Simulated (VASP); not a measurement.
# GaAs (F-43m) in VASP: further runs

The runs below take GaAs through rpa energy, with PBE.

All numbers are computed with VASP 6.6.1; they aren't measurements. Logs are shortened: lines on timing, memory, paths and dates and some standing lists are left out, and cuts for length are marked.

**1. The structure**

Symmetry: F-43m, No. 216, cubic system. Conventional cell: a = 5.654 Å, b = 5.654 Å, c = 5.654 Å, α = 90.00°, β = 90.00°, γ = 90.00°. Around As (site symmetry -43m) lie 4 Ga at 2.45 Å. Ga (site symmetry -43m) has 4 As at 2.45 Å as nearest neighbours.

**2. Rpa energy, PBE**

POSCAR reads:

```
GaAs
1.0
    0.0000000000      2.8268500000      2.8268500000
    2.8268500000      0.0000000000      2.8268500000
    2.8268500000      2.8268500000      0.0000000000
As Ga
1 1
Direct
    0.7500000000      0.7500000000      0.7500000000
    0.0000000000      0.0000000000      0.0000000000
```

INCAR.step1 reads:

```
ISMEAR = 0
SIGMA = 0.05
EDIFF = 1E-8
PREC = Accurate
LASPH = T
LREAL = F
LCHARG = F
ENCUT = 450
GGA = PE
LWAVE = T
ALGO = Normal
```

INCAR.step2 reads:

```
ISMEAR = 0
SIGMA = 0.05
EDIFF = 1E-8
PREC = Accurate
LASPH = T
LREAL = F
LCHARG = F
ENCUT = 450
GGA = PE
ALGO = Eigenval
NELM = 1
LWAVE = F
PRECFOCK = Fast
LHFCALC = T
AEXX = 1.0
ALDAC = 0.0
AGGAC = 0.0
HFRCUT = -1
```

INCAR.step3 reads:

```
ISMEAR = 0
SIGMA = 0.05
EDIFF = 1E-8
PREC = Accurate
LASPH = T
LREAL = F
LCHARG = F
ENCUT = 450
GGA = PE
ALGO = Exact
NELM = 1
NBANDS = 982
LWAVE = T
LOPTICS = T
```

INCAR.step4 reads:

```
ISMEAR = 0
SIGMA = 0.05
EDIFF = 1E-8
PREC = Accurate
LASPH = T
LREAL = F
LCHARG = F
ENCUT = 450
GGA = PE
ALGO = ACFDT
NOMEGA = 12
NBANDS = 984
LWAVE = F
PRECFOCK = Fast
ENCUTGW = 225
```

KPOINTS reads:

```
k-points
0
Gamma
  2 2 2
```

Potentials or basis: VASP PAW PBE potentials, release 64 (As_GW, Ga_d_GW).

Launch:

```
cat potpaw_PBE.64/As_GW/POTCAR potpaw_PBE.64/Ga_d_GW/POTCAR > POTCAR
cp INCAR.step1 INCAR
mpirun -np 4 vasp_std > vasp.out
cp INCAR.step2 INCAR
mpirun -np 4 vasp_std > vasp.out
cp INCAR.step3 INCAR
mpirun -np 4 vasp_std > vasp.out
cp INCAR.step4 INCAR
mpirun -np 4 vasp_std > vasp.out
```

OUTCAR:

```text
ISMEAR = 0
   EDIFF = 1E-8
   PREC = Accurate
   LASPH = T
   LREAL = F
   ENCUT = 450
   GGA = PE

   NOMEGA = 12
   PRECFOCK = Fast

   ENCUTGW = 225

 ion  position               nearest neighbor table
   1  0.750  0.750  0.750-   2 2.45   2 2.45   2 2.45   2 2.45
   2  0.000  0.000  0.000-   1 2.45   1 2.45   1 2.45   1 2.45

  LATTYP: Found a face centered cubic cell.
 ALAT       =     5.6537000000

  Lattice vectors:

 A1 = (   0.0000000000,   2.8268500000,   2.8268500000)
 A2 = (   2.8268500000,   0.0000000000,   2.8268500000)
 A3 = (   2.8268500000,   2.8268500000,   0.0000000000)

Analysis of symmetry for initial positions (statically):
=====================================================================
 Subroutine PRICEL returns:
 Original cell was already a primitive cell.

 Routine SETGRP: Setting up the symmetry group for a
 face centered cubic supercell.

 Subroutine GETGRP returns: Found 24 space group operations
 (whereof 24 operations were pure point group operations)
 out of a pool of 48 trial point group operations.

The static configuration has the point symmetry T_d .

Analysis of symmetry for dynamics (positions and initial velocities):
=====================================================================
 Subroutine PRICEL returns:
 Original cell was already a primitive cell.

 Routine SETGRP: Setting up the symmetry group for a
 face centered cubic supercell.

 Subroutine GETGRP returns: Found 24 space group operations
 (whereof 24 operations were pure point group operations)
 out of a pool of 48 trial point group operations.

The dynamic configuration has the point symmetry T_d .

 Subroutine INISYM returns: Found 24 space group operations
 (whereof 24 operations are pure point group operations),
 and found     1 'primitive' translations

----------------------------------------------------------------------------------------

                                     Primitive cell

  volume of cell :      45.1792

  direct lattice vectors                    reciprocal lattice vectors
     0.000000000  2.826850000  2.826850000    -0.176875321  0.176875321  0.176875321
     2.826850000  0.000000000  2.826850000     0.176875321 -0.176875321  0.176875321
     2.826850000  2.826850000  0.000000000     0.176875321  0.176875321 -0.176875321

  length of vectors
     3.997769609  3.997769609  3.997769609     0.306357042  0.306357042  0.306357042

  position of ions in fractional coordinates (direct lattice)
     0.750000000  0.750000000  0.750000000
     0.000000000  0.000000000  0.000000000

  ion indices of the primitive-cell ions
   primitive index   ion index
                 1           1
                 2           2

----------------------------------------------------------------------------------------

 KPOINTS: k-points

Automatic generation of k-mesh.
 Grid dimensions read from file:
 generate k-points for:    2    2    2

 Generating k-lattice:

  Cartesian coordinates                     Fractional coordinates (reciprocal lattice)
    -0.088437660  0.088437660  0.088437660     0.500000000  0.000000000  0.000000000
     0.088437660 -0.088437660  0.088437660     0.000000000  0.500000000  0.000000000
     0.088437660  0.088437660 -0.088437660     0.000000000  0.000000000  0.500000000

  Length of vectors
     0.153178521  0.153178521  0.153178521

  Shift w.r.t. Gamma in fractional coordinates (k-lattice)
     0.000000000  0.000000000  0.000000000

 Subroutine IBZKPT returns following result:
 ===========================================

 Found      3 irreducible k-points:

 Following reciprocal coordinates:
            Coordinates               Weight
  0.000000  0.000000  0.000000      1.000000
  0.500000  0.000000  0.000000      4.000000
  0.500000  0.500000  0.000000      3.000000
   k-points           NKPTS =      3   k-points in BZ     NKDIM =      8   number of bands    NBANDS=    984
   number of dos      NEDOS =    301   number of ions     NIONS =      2
   total plane-waves  NPLWV =  21952
   dimension x,y,z NGX =    28 NGY =   28 NGZ =   28
   dimension x,y,z NGXF=    56 NGYF=   56 NGZF=   56
   ions per type =               1   1
   NGX,Y,Z   is equivalent  to a cutoff of  11.64, 11.64, 11.64 a.u.
   NGXF,Y,Z  is equivalent  to a cutoff of  23.29, 23.29, 23.29 a.u.
 SYSTEM =  unknown system
   PREC   = accura    normal or accurate (medium, high low for compatibility)
   ISTART =      1    job   : 0-new  1-cont  2-samecut
   ICHARG =      0    charge: 1-file 2-atom 10-const
   ISPIN  =      1    spin polarized calculation?
   LNONCOLLINEAR =      F non collinear calculations
   LSORBIT =      F    spin-orbit coupling
   LASPH  =      T    aspherical Exc in radial PAW
   ENCUT  =  450.0 eV  33.07 Ry    5.75 a.u.   6.91  6.91  6.91*2*pi/ulx,y,z
   NELM   =     60;   NELMIN=  2; NELMDL=  0     # of ELM steps
   EDIFF  = 0.1E-07   stopping-criterion for ELM
   LREAL  =      F    real-space projection
   EDIFFG = 0.1E-06   stopping-criterion for IOM
   NSW    =      0    number of steps for IOM
   IBRION =     -1    ionic relax: 0-MD 1-quasi-New 2-CG
   NFREE  =      0    steps in history (QN), initial steepest desc. (CG)
   ISIF   =      0    stress and relaxation
   ISYM   =      3    0-nonsym 1-usesym 2-fastsym
   POTIM  = 0.5000    time-step for ionic-motion
   TEBEG  =    0.0;   TEEND  =   0.0 temperature during run

   SCALEE = 1.0000    scale energy and forces
   PSTRESS=    0.0 pullay stress
   NELECT =      18.0000    total number of electrons
   NUPDOWN=      -1.0000    fix difference up-down
   EMIN   =  10.00;   EMAX   =-10.00  energy-range for DOS
   EFERMI =   0.00;   METHOD = LEGACY
   ISMEAR =     0;   SIGMA  =   0.05  broadening in eV -4-tet -1-fermi 0-gaus
   EFERMI_NEDOS =   21; number of points for ismear=-14 and -15
   IALGO  =     38    algorithm
   IMIX   =      4    mixing-type and parameters
     AMIX     =   0.40;   BMIX     =  1.00
     AMIX_MAG =   1.60;   BMIX_MAG =  1.00
  volume/ion in A,a.u.               =      22.59       152.44
  Fermi-wavevector in a.u.,A,eV,Ry     =   1.204628  2.276417 19.743799  1.451128
  Thomas-Fermi vector in A             =   2.340347
   LORBIT       =      0    0 simple, 1 ext, 2 COOP (PROOUT), +10 PAW based schemes
   GGA     = PE    functional components
   LHFCALC =     T    Hartree Fock is set to
   PRECFOCK=fast      Normal, Fast or Accurate (Low or Medium for compatibility)
   ENCUT4O =  -1.0   cutoff for four orbital integrals eV
   NKREDX  =     1    reduce k-point grid by
   NKREDY  =     1    reduce k-point grid by
   NKREDZ  =     1    reduce k-point grid by
   AEXX    =    1.0000 exact exchange contribution
   HFSCREEN=    0.0000 screening length (either q_TF or 0.3 A-1)
   HFSCREENC=   0.0000 screening length for correlation (either q_TF or 0.3 A-1)
   ENCUTFOCK=  -1.0 apply spherical cutoff to Coloumb kernel
   IVDW    =     0    specifies the selected vdW correction
   LEPSILON=     F    determine dielectric tensor
   LRPA    =     F    only Hartree local field effects (RPA)

   CSHIFT  =0.1000    complex shift for real part using Kramers Kronig

   OMEGAMAX=  -1.0    maximum frequency

   LFXC                =     F    include DFT xc kernel in TD-HF and W

   LADDER              =     F    particle hole ladder diagrams for BSE/TD-HF and W (Nano-quanta)
   LRPAFORCE           =     F    calculate RPA forces

   LHARTREE            =     T    include Hartree terms (bubbles-RPA) in BSE/TD-HF

   IBSE                =     2    BSE modus: 0 exact, 1 time-evolution (store matrix), 10 time-evolution (implicit)

   KPOINT              =    -1   0   0   0    k-point index at which BSE equation is solved (and G at which response is eval.)

   LTRIPLET            =     F    triplet instead of singlet excitation (BSE only)

   ENCUTGW             = 225.0    cutoff for response function in eV
   ENCUTGWSOFT         = 180.0    soft cutoff for Coulomb kernel in GW response function in eV
   ENCUTLF             =  -1.0    cutoff for local field effects

   SCISSOR             =   0.0    scissor correction

   NOMEGA              =    12    number of frequencies

   NBANDSO             =    -1    number of bands for electron-hole treatment (occupied)

   NBANDSV             =    -1    number of bands for electron-hole treatment (virtual)
   NELMGW              =     1    number of iterations in solving QP/BSE equation
   NELMHF              =     1    number of iterations in the inner HF iteration

   ANTIRES             =     0    antiresonant part (0) no TDA (1) w=0 exact (2) accurate

   OMEGAMAX            = -30.0    maximum frequency

   CSHIFT              =  -0.1    complex shift used in evaluation of response functions

   LSPECTRAL           =     F    use spectral functions
   NKREDLFX            =     1    NKREDLFY  =   1   NKREDLFZ  =   1
 non-spin polarized calculation
 Gauss-broadening in eV      SIGMA  =   0.05
  energy-cutoff  :      450.00
  volume of cell :       45.18
 maximum number of plane-waves:       982
 NGX is ok and might be reduce to    28
  NGX = 16; NGY = 16; NGZ = 16
   NGX = 13   NGY = 13   NGZ = 13

   NOMEGA  =    12    number of frequencies

   OMEGAMAX=  23.32   maximum frequency

   CSHIFT  =  0.000   complex shift used in evaluation of response functions
 maximum number of plane-waves:       344

 HEAD OF MICROSCOPIC DIELECTRIC TENSOR (INDEPENDENT PARTICLE)
 -------------------------------------
 w=     0.000     0.116
      1467.5068    0.0000     -0.0011    0.0000     -0.0011    0.0000
        -0.0011    0.0000   1467.5067    0.0000     -0.0011    0.0000
        -0.0011    0.0000     -0.0011    0.0000   1467.5060    0.0000

      cutoff energy     smooth cutoff   RPA   correlation   Hartree contr. to MP2
---------------------------------------------------------------------------------
            225.000           180.000      -40.3478006534    -8991.9865170448
            214.286           171.429      -40.2137094110    -8991.7679408494
            204.082           163.265      -40.0787854523    -8991.5480805993
            194.363           155.491      -39.9367163876    -8991.3159868217
            185.108           148.086      -39.7693332183    -8991.0428827544
            176.293           141.035      -39.5815901471    -8990.7370205315
            167.899           134.319      -39.3959306879    -8990.4353685598
            159.903           127.923      -39.2120118054    -8990.1426686602
  linear regression
  converged value                          -42.0578673264    -8994.7654473292
```

Wall time 30 s (4 MPI ranks of AMD EPYC 9R45 (Zen 5), shared host); peak memory 0.16 GiB.

Results:

| Item | Value |
| --- | --- |
| RPA correlation energy | -21.029 eV/atom |
| RPA total energy per cell | -55.180 eV |
| RPA correlation energy per cell | -42.058 eV |

Caveat: the k mesh is coarse (spacing up to 0.96 Å⁻¹), so the values aren't converged.

**3. Rpa energy, PBE**

POSCAR is that of step 2.

INCAR.step1 is that of step 2.

INCAR.step2 is that of step 2.

INCAR.step3 is that of step 2.

Changes to INCAR.step4 since step 2:

```diff
@@ -14,2 +14,2 @@
 PRECFOCK = Fast
-ENCUTGW = 225
+LMAXFOCKAE = -1
```

KPOINTS is that of step 2.

Potentials or basis: VASP PAW PBE potentials, release 64 (As_GW, Ga_d_GW).

Launch:

```
cat potpaw_PBE.64/As_GW/POTCAR potpaw_PBE.64/Ga_d_GW/POTCAR > POTCAR
cp INCAR.step1 INCAR
mpirun -np 4 vasp_std > vasp.out
cp INCAR.step2 INCAR
mpirun -np 4 vasp_std > vasp.out
cp INCAR.step3 INCAR
mpirun -np 4 vasp_std > vasp.out
cp INCAR.step4 INCAR
mpirun -np 4 vasp_std > vasp.out
```

OUTCAR:

```text
ISMEAR = 0
   EDIFF = 1E-8
   PREC = Accurate
   LASPH = T
   LREAL = F
   ENCUT = 450
   GGA = PE

   NOMEGA = 12
   PRECFOCK = Fast

 ion  position               nearest neighbor table
   1  0.750  0.750  0.750-   2 2.45   2 2.45   2 2.45   2 2.45
   2  0.000  0.000  0.000-   1 2.45   1 2.45   1 2.45   1 2.45

  LATTYP: Found a face centered cubic cell.
 ALAT       =     5.6537000000

  Lattice vectors:

 A1 = (   0.0000000000,   2.8268500000,   2.8268500000)
 A2 = (   2.8268500000,   0.0000000000,   2.8268500000)
 A3 = (   2.8268500000,   2.8268500000,   0.0000000000)

Analysis of symmetry for initial positions (statically):
=====================================================================
 Subroutine PRICEL returns:
[... 175 lines left out ...]

   OMEGAMAX            = -30.0    maximum frequency

   CSHIFT              =  -0.1    complex shift used in evaluation of response functions

   LSPECTRAL           =     F    use spectral functions
   NKREDLFX            =     1    NKREDLFY  =   1   NKREDLFZ  =   1
 non-spin polarized calculation
 Gauss-broadening in eV      SIGMA  =   0.05
  energy-cutoff  :      450.00
  volume of cell :       45.18
 maximum number of plane-waves:       982
 NGX is ok and might be reduce to    28
  NGX = 16; NGY = 16; NGZ = 16
   NGX = 13   NGY = 13   NGZ = 13

   NOMEGA  =    12    number of frequencies

   OMEGAMAX=  23.32   maximum frequency

   CSHIFT  =  0.000   complex shift used in evaluation of response functions
 maximum number of plane-waves:       544

 HEAD OF MICROSCOPIC DIELECTRIC TENSOR (INDEPENDENT PARTICLE)
 -------------------------------------
 w=     0.000     0.116
      1467.5068    0.0000     -0.0011    0.0000     -0.0011    0.0000
        -0.0011    0.0000   1467.5067    0.0000     -0.0011    0.0000
        -0.0011    0.0000     -0.0011    0.0000   1467.5060    0.0000

      cutoff energy     smooth cutoff   RPA   correlation   Hartree contr. to MP2
---------------------------------------------------------------------------------
            300.000           240.000      -37.7954152701    -8987.7362031935
            285.714           228.571      -37.7614850090    -8987.7000146927
            272.109           217.687      -37.7221065674    -8987.6578439191
            259.151           207.321      -37.6828466540    -8987.6155897247
            246.811           197.449      -37.6406802727    -8987.5699998668
            235.058           188.046      -37.5909020997    -8987.5160088718
            223.865           179.092      -37.5349060526    -8987.4546368687
            213.204           170.564      -37.4766059204    -8987.3898830358
  linear regression
  converged value                          -38.2733354097    -8988.2557955645
```

OUTCAR.step2:

```text
ISMEAR = 0
   EDIFF = 1E-8
   PREC = Accurate
   LASPH = T
   LREAL = F
[... 267 lines left out ...]
      4.24027      4.24027      4.24027         0.000000      0.000000      0.000000
      0.00000      0.00000      0.00000        -0.000000     -0.000000     -0.000000
 -----------------------------------------------------------------------------------
    total drift:                                0.000023      0.000025      0.000024

  FREE ENERGIE OF THE ION-ELECTRON SYSTEM (eV)
  ---------------------------------------------------
  free  energy   TOTEN  =       -13.1223628980 eV

  energy  without entropy=      -13.1223628979  energy(sigma->0) =      -13.12236290
```

It took 52 s on 4 MPI ranks of AMD EPYC 9R45 (Zen 5), shared host; peak memory 0.2 GiB.

Results:

| Property | Result |
| --- | --- |
| RPA correlation energy | -19.137 eV/atom |
| RPA total energy per cell | -51.396 eV |
| RPA correlation energy per cell | -38.273 eV |

Caveat: the k mesh is coarse (spacing up to 0.96 Å⁻¹), so the values aren't converged.

[end of part 1 of 3]
